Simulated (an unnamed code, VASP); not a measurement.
Two plane-wave programs on In4Si4TeO13 (a cell with a defect)

```
CELL_PARAMETERS angstrom
0.00000 4.70650 4.70650
4.70650 0.00000 4.70650
4.70650 4.70650 0.00000
ATOMIC_POSITIONS crystal
In 0.61278 0.61278 0.61278
In 0.16165 0.61278 0.61278
In 0.61278 0.61278 0.16165
In 0.61278 0.16165 0.61278
Si 0.12759 0.12759 0.12759
Si 0.61723 0.12759 0.12759
Si 0.12759 0.12759 0.61723
Si 0.12759 0.61723 0.12759
Te 0.75000 0.75000 0.75000
O 0.50000 0.50000 0.50000
O 0.44035 0.05965 0.05965
O 0.80275 0.19725 0.80275
O 0.05965 0.44035 0.44035
O 0.19725 0.80275 0.19725
O 0.05965 0.44035 0.05965
O 0.80275 0.80275 0.19725
O 0.44035 0.05965 0.44035
O 0.19725 0.19725 0.80275
O 0.80275 0.19725 0.19725
O 0.05965 0.05965 0.44035
O 0.19725 0.80275 0.80275
O 0.44035 0.44035 0.05965
```

Alike in both runs: functional PBE; k mesh 4 × 4 × 4; occupations fermi-dirac, width 0.01 eV; no spin polarisation.

The unnamed code relaxed the structure, and its values are those at the end. VASP's run is a single point on that final structure, the one shown.

|  | VASP | unnamed code |
| --- | --- | --- |
| version | VASP 6.6.1 | unnamed code |
| potentials or method | VASP PAW PBE potentials, release 64 (In_d, Si, Te, O) | plane-wave PAW, scalar-relativistic |
| plane-wave cutoff (eV) | 520 | 420 |
| valence electrons in the cell | 152 | 162 |

```tsv
	VASP	unnamed code	unnamed code less VASP
gap on the k mesh at the Fermi level (eV)	2.28	2.29	+0.005
rms of the force components (eV/Å)	0.038	0.008	-0.0310
```

The two sets of potentials don't hold the same shells in valence. The unnamed code warned: «gradients_without_spin_orbit».

Caveats: spin-orbit coupling is left out, which moves the levels of the heavy elements. PBE gaps usually lie below the measured ones, often by a third to a half.

How long it took:

- unnamed code: 45 s of wall time on 1 thread of an Intel Xeon 6975P-C (Granite Rapids), started by `dft run input.yaml --threads 1 --pin off --max-ram 2560MiB --backend cpu --events-out ev --progress --plain --runs-dir out`.

Each run was timed once on a shared host, so it is rough. The unnamed code's time covers its whole relaxation, of 6 steps. The unnamed code was a development build.
